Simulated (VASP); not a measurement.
# CdIn (P-6m2) in VASP: single point with r2SCAN

Aim: the single point of CdIn with r2SCAN.

Program: VASP 6.6.1. These are calculated values, not measurements. Logs are shortened: lines on timing, memory, paths and dates and some standing lists are left out, and cuts for length are marked.

## Step 1: The cell of the first run

The structure is hexagonal, space group P-6m2 (No. 187). The conventional cell has a = 3.118 Å, b = 3.118 Å, c = 5.973 Å, α = 90.00°, β = 90.00°, γ = 120.00°. Within 4.1 Å of Cd (site symmetry -6m2) lie 6 Cd at 3.12 Å and 6 In at 3.49 Å. Within 4.1 Å of In (site symmetry -6m2) lie 6 In at 3.12 Å and 6 Cd at 3.49 Å.

## Step 2: Single point, r2SCAN (uniaxial strain along c: +3.0 %, then relaxed in part)

File POSCAR:

```
CdIn
1.0
    3.1182257332      0.0000000000      0.0000000000
   -1.5591128666      2.7004626996      0.0000000000
    0.0000000000      0.0000000000      5.9726426359
Cd In
1 1
Direct
    0.0000000104     -0.0000000104      0.5000000000
    0.6666666562      0.3333333438      0.0000000000
```

File INCAR.step1:

```
ALGO = Normal
EDIFF = 1E-4
ENCUT = 520
GGA = PE
ISMEAR = 0
LASPH = True
LCHARG = False
LREAL = False
LWAVE = True
NBANDS = 20
NELM = 80
PREC = Accurate
SIGMA = 0.1
```

File INCAR.step2:

```
ALGO = Normal
EDIFF = 1E-7
ENCUT = 520
ISIF = 2
ISMEAR = 0
ISTART = 1
LASPH = True
LCHARG = False
LMIXTAU = True
LREAL = False
LWAVE = False
METAGGA = R2SCAN
NBANDS = 20
NELM = 80
PREC = Accurate
SIGMA = 0.1
```

File KPOINTS:

```
k-points
0
Gamma
  15 15 8
```

Potentials or basis: VASP PAW PBE potentials, release 64 (Cd, In_d).

The run is started by

```bash
$ cat potpaw_PBE.64/Cd/POTCAR potpaw_PBE.64/In_d/POTCAR > POTCAR
$ cp INCAR.step1 INCAR
$ mpirun -np 1 vasp_std > vasp.out
$ cp INCAR.step2 INCAR
$ mpirun -np 1 vasp_std > vasp.out
```

OUTCAR:

```text
EDIFF = 1E-7
   ENCUT = 520
   ISIF = 2
   ISMEAR = 0
   ISTART = 1
   LASPH = True
   LREAL = False
   METAGGA = R2SCAN
   NELM = 80
   PREC = Accurate

 ion  position               nearest neighbor table
   1  0.000  1.000  0.500-   2 3.49   2 3.49   2 3.49   2 3.49   2 3.49   2 3.49
   2  0.667  0.333  0.000-   1 3.49   1 3.49   1 3.49   1 3.49   1 3.49   1 3.49

  LATTYP: Found a hexagonal cell.
 ALAT       =     3.1182257332
 C/A-ratio  =     1.9153977765

  Lattice vectors:

 A1 = (   3.1182257332,   0.0000000000,   0.0000000000)
 A2 = (  -1.5591128666,   2.7004626996,   0.0000000000)
 A3 = (   0.0000000000,   0.0000000000,   5.9726426359)

Analysis of symmetry for initial positions (statically):
=====================================================================
 Subroutine PRICEL returns:
 Original cell was already a primitive cell.

 Routine SETGRP: Setting up the symmetry group for a
 hexagonal supercell.

 Subroutine GETGRP returns: Found 12 space group operations
 (whereof 12 operations were pure point group operations)
 out of a pool of 24 trial point group operations.

The static configuration has the point symmetry D_3h.

Analysis of symmetry for dynamics (positions and initial velocities):
=====================================================================
 Subroutine PRICEL returns:
 Original cell was already a primitive cell.

 Routine SETGRP: Setting up the symmetry group for a
 hexagonal supercell.

 Subroutine GETGRP returns: Found 12 space group operations
 (whereof 12 operations were pure point group operations)
 out of a pool of 24 trial point group operations.

The dynamic configuration has the point symmetry D_3h.

 Subroutine INISYM returns: Found 12 space group operations
 (whereof 12 operations are pure point group operations),
 and found     1 'primitive' translations

----------------------------------------------------------------------------------------

                                     Primitive cell

  volume of cell :      50.2935

  direct lattice vectors                    reciprocal lattice vectors
     3.118225733  0.000000000  0.000000000     0.320695192  0.185153455  0.000000000
    -1.559112867  2.700462700  0.000000000     0.000000000  0.370306911  0.000000000
     0.000000000  0.000000000  5.972642636     0.000000000  0.000000000  0.167430074

  length of vectors
     3.118225733  3.118225733  5.972642636     0.370306911  0.370306911  0.167430074

[... 77 lines left out ...]
   LASPH  =      T    aspherical Exc in radial PAW
   ENCUT  =  520.0 eV  38.22 Ry    6.18 a.u.   5.80  5.80 11.11*2*pi/ulx,y,z
   NELM   =     80;   NELMIN=  2; NELMDL=  0     # of ELM steps
   EDIFF  = 0.1E-06   stopping-criterion for ELM
   LREAL  =      F    real-space projection
   EDIFFG = 0.1E-05   stopping-criterion for IOM
   NSW    =      0    number of steps for IOM
   IBRION =     -1    ionic relax: 0-MD 1-quasi-New 2-CG
   NFREE  =      0    steps in history (QN), initial steepest desc. (CG)
   ISIF   =      2    stress and relaxation
   ISYM   =      2    0-nonsym 1-usesym 2-fastsym
   POTIM  = 0.5000    time-step for ionic-motion
   TEBEG  =    0.0;   TEEND  =   0.0 temperature during run
   PSTRESS=    0.0 pullay stress
   NELECT =      25.0000    total number of electrons
   NUPDOWN=      -1.0000    fix difference up-down
   EMIN   =  10.00;   EMAX   =-10.00  energy-range for DOS
   EFERMI =   0.00;   METHOD = LEGACY
   ISMEAR =     0;   SIGMA  =   0.10  broadening in eV -4-tet -1-fermi 0-gaus
   EFERMI_NEDOS =   21; number of points for ismear=-14 and -15
   IALGO  =     38    algorithm
   IMIX   =      4    mixing-type and parameters
     AMIX     =   0.40;   BMIX     =  1.00
     AMIX_MAG =   1.60;   BMIX_MAG =  1.00
  volume/ion in A,a.u.               =      25.15       169.70
  Fermi-wavevector in a.u.,A,eV,Ry     =   1.296833  2.450659 22.881952  1.681776
  Thomas-Fermi vector in A             =   2.428264
   LORBIT       =      0    0 simple, 1 ext, 2 COOP (PROOUT), +10 PAW based schemes
   METAGGA = R2SCAN    functional components
   LHFCALC =     F    Hartree Fock is set to
   AEXX    =    0.0000 exact exchange contribution
   IVDW    =     0    specifies the selected vdW correction
   LEPSILON=     F    determine dielectric tensor
   LRPA    =     F    only Hartree local field effects (RPA)
 non-spin polarized calculation
 Gauss-broadening in eV      SIGMA  =   0.10
  energy-cutoff  :      520.00
  volume of cell :       50.29
 maximum number of plane-waves:      1370
 NGX is ok and might be reduce to    24
   NGX = 11   NGY = 11   NGZ = 23

 number of electron      25.0000009 magnetization

 Free energy of the ion-electron system (eV)
  ---------------------------------------------------
  ext. energy  EPLUGINS =         0.00000000
  ---------------------------------------------------
  free energy    TOTEN  =       -42.55719790 eV

  energy without entropy =      -42.55454136  energy(sigma->0) =      -42.55586963

 E-fermi :   5.0149     XC(G=0): -11.0864

 val. band max:        5.0056874706   @ k =   0.4000   0.1333   0.1250
 cond. band min:       5.0205951534   @ k =   0.2667   0.2667   0.0000
 fundamental gap:      0.0149076828
 Fermi energy:         5.0148805090

 k-point     1 :       0.0000    0.0000    0.0000
  band No.  band energies     occupation
      1     -10.5106      2.00000
      2     -10.3515      2.00000
      3     -10.3515      2.00000
      4     -10.0531      2.00000
      5     -10.0531      2.00000
      6      -4.8551      2.00000
[... 541 lines left out ...]
     19      13.4358      0.00000
     20      20.5894      0.00000

 [... further k-points ...]

------------------------ aborting loop because EDIFF is reached ----------------------------------------

  FORCE on cell =-STRESS in cart. coord.  units (eV):
  Direction    XX          YY          ZZ          XY          YZ          ZX
  --------------------------------------------------------------------------------------
  -------------------------------------------------------------------------------------
  Total        0.0349526      0.0349526     -0.5461108      0.0000000      0.0000000      0.0000000
  in kB        1.1134675      1.1134675    -17.3971876      0.0000000      0.0000000      0.0000000
  external PRESSURE =      -5.0567508 kB  Pullay stress =       0.0000000 kB

 VOLUME and BASIS-vectors are now :
 -----------------------------------------------------------------------------
  energy-cutoff  :      520.00
  volume of cell :       50.29
      direct lattice vectors                 reciprocal lattice vectors
     3.118225733  0.000000000  0.000000000     0.320695192  0.185153455  0.000000000
    -1.559112867  2.700462700  0.000000000     0.000000000  0.370306911  0.000000000
     0.000000000  0.000000000  5.972642636     0.000000000  0.000000000  0.167430074

 POSITION                                       TOTAL-FORCE (eV/Angst)
 -----------------------------------------------------------------------------------
     -1.55911      2.70046      2.98632        -0.000000      0.000000      0.000000
      1.55911      0.90015      0.00000         0.000000      0.000000      0.000000
 -----------------------------------------------------------------------------------
    total drift:                                0.000002     -0.000001      0.000000

  FREE ENERGIE OF THE ION-ELECTRON SYSTEM (eV)
  ---------------------------------------------------
  free  energy   TOTEN  =       -42.5571978962 eV

  energy  without entropy=      -42.5545413647  energy(sigma->0) =      -42.55586963
```

OSZICAR.step1:

```text
N       E                     dE             d eps       ncg     rms          rms(c)
DAV:   1     0.205579908648E+03    0.20558E+03   -0.12443E+04  5412   0.153E+03
DAV:   2     0.787362617944E+01   -0.19771E+03   -0.19048E+03  5452   0.380E+02
DAV:   3    -0.315890686678E+01   -0.11033E+02   -0.10969E+02  6368   0.980E+01
DAV:   4    -0.337878355811E+01   -0.21988E+00   -0.21978E+00  6400   0.130E+01
DAV:   5    -0.338704566086E+01   -0.82621E-02   -0.82615E-02  7240   0.247E+00    0.346E+00
DAV:   6    -0.322032544801E+01    0.16672E+00   -0.44660E-01  5888   0.611E+00    0.263E+00
DAV:   7    -0.320764588446E+01    0.12680E-01   -0.49976E-02  6368   0.184E+00    0.133E+00
DAV:   8    -0.320706769798E+01    0.57819E-03   -0.64711E-03  6612   0.969E-01    0.163E-01
DAV:   9    -0.320709074613E+01   -0.23048E-04   -0.54105E-04  6184   0.219E-01
   1 F= -.32070907E+01 E0= -.32057639E+01  d E =-.265361E-02
```

Wall time 7.9 min (1 thread of Intel Xeon 8259CL, shared host); peak memory 0.27 GiB.

What came out:

* Free energy: -42.5572 eV
* Pressure: -0.5 GPa
* Band gap on the k mesh: zero (an odd number of electrons rules out a gap without spin polarisation)

Stress tensor (GPa, compression positive):
```
 0.11  0.00  0.00
 0.00  0.11  0.00
 0.00  0.00 -1.74
```

Caveat: the cell differs from its parent crystal (uniaxial strain along c: +3.0 %, then relaxed in part); the PAW data sets were made with another functional, which shifts forces and pressure a little; spin-orbit coupling is left out, which moves the levels of the heavy elements.
